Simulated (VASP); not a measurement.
Wanted: the native input for a VASP 6.6.1 run.

```yaml
Task: single point
Functional: r2SCAN
Potentials_or_basis: VASP PAW PBE potentials, release 64 (Sr_sv, Rh_pv)
Cutoff: 520 eV
k_mesh: 7 × 7 × 7
Occupations: fermi-dirac, width 0.1 eV
Spin: no spin polarisation
Dipole_correction: no
Further_INCAR_settings: ALGO = Normal; EDIFF = 1e-06; NBANDS = 24
```

Sr2Rh:

```
Sr Rh
1.0
     0.00000    3.69900    3.69900
     3.69900    0.00000    3.69900
     3.69900    3.69900    0.00000
Sr Rh
2 1
Direct
  0.75000 0.75000 0.75000
  0.25000 0.25000 0.25000
  0.00000 0.00000 0.00000
```

The cell comes from a database or a generator and needn't be the stable form of this composition.

The input as run:

POSCAR

```
Sr2Rh
1.0
    0.0000000000      3.6989993912      3.6989993912
    3.6989993912      0.0000000000      3.6989993912
    3.6989993912      3.6989993912      0.0000000000
Sr Rh
2 1
Direct
    0.7500000000      0.7500000000      0.7500000000
    0.2500000000      0.2500000000      0.2500000000
    0.0000000000      0.0000000000      0.0000000000
```

INCAR.step1

```
PREC     = Accurate       # precision mode
ENCUT    = 520            # plane-wave cutoff, eV
ISMEAR   = -1             # smearing method
SIGMA    = 0.1            # smearing width, eV
LREAL    = F              # projectors in reciprocal space
LASPH    = T              # aspherical terms in the spheres
NELM     = 80             # most SCF steps
NBANDS   = 24             # bands
GGA      = PE             # functional
ALGO     = Normal         # electronic algorithm
EDIFF    = 1E-4           # SCF threshold, eV
LWAVE    = T              # write WAVECAR
LCHARG   = F              # write CHGCAR
```

INCAR.step2

```
PREC     = Accurate       # precision mode
ENCUT    = 520            # plane-wave cutoff, eV
EDIFF    = 1E-6           # SCF threshold, eV
ISMEAR   = -1             # smearing method
SIGMA    = 0.1            # smearing width, eV
LREAL    = F              # projectors in reciprocal space
LASPH    = T              # aspherical terms in the spheres
NELM     = 80             # most SCF steps
ALGO     = Normal         # electronic algorithm
ISIF     = 2              # what is computed and relaxed
LWAVE    = F              # write WAVECAR
LCHARG   = F              # write CHGCAR
METAGGA  = R2SCAN         # meta-GGA
LMIXTAU  = T            
NBANDS   = 24             # bands
ISTART   = 1
```

KPOINTS

```
Automatic mesh
0
Gamma
  7 7 7
```

Potentials or basis: VASP PAW PBE potentials, release 64 (Sr_sv, Rh_pv).

Run with:

```sh
$ cat potpaw_PBE.64/Sr_sv/POTCAR potpaw_PBE.64/Rh_pv/POTCAR > POTCAR
$ cp INCAR.step1 INCAR
$ mpirun -np 1 vasp_std > vasp.out
$ cp INCAR.step2 INCAR
$ mpirun -np 1 vasp_std > vasp.out
```

Results of the run:

```json
{"Pressure": "-1.3 GPa", "Band gap on the k mesh": "none (metal or under the smearing width)"}
```

Caveat: the PAW data sets were made with another functional, which shifts forces and pressure a little.

Wall time 98 s on 1 thread of Intel(R) Xeon(R) 6975P-C (Granite Rapids) (shared host), peak memory 0.27 GiB.
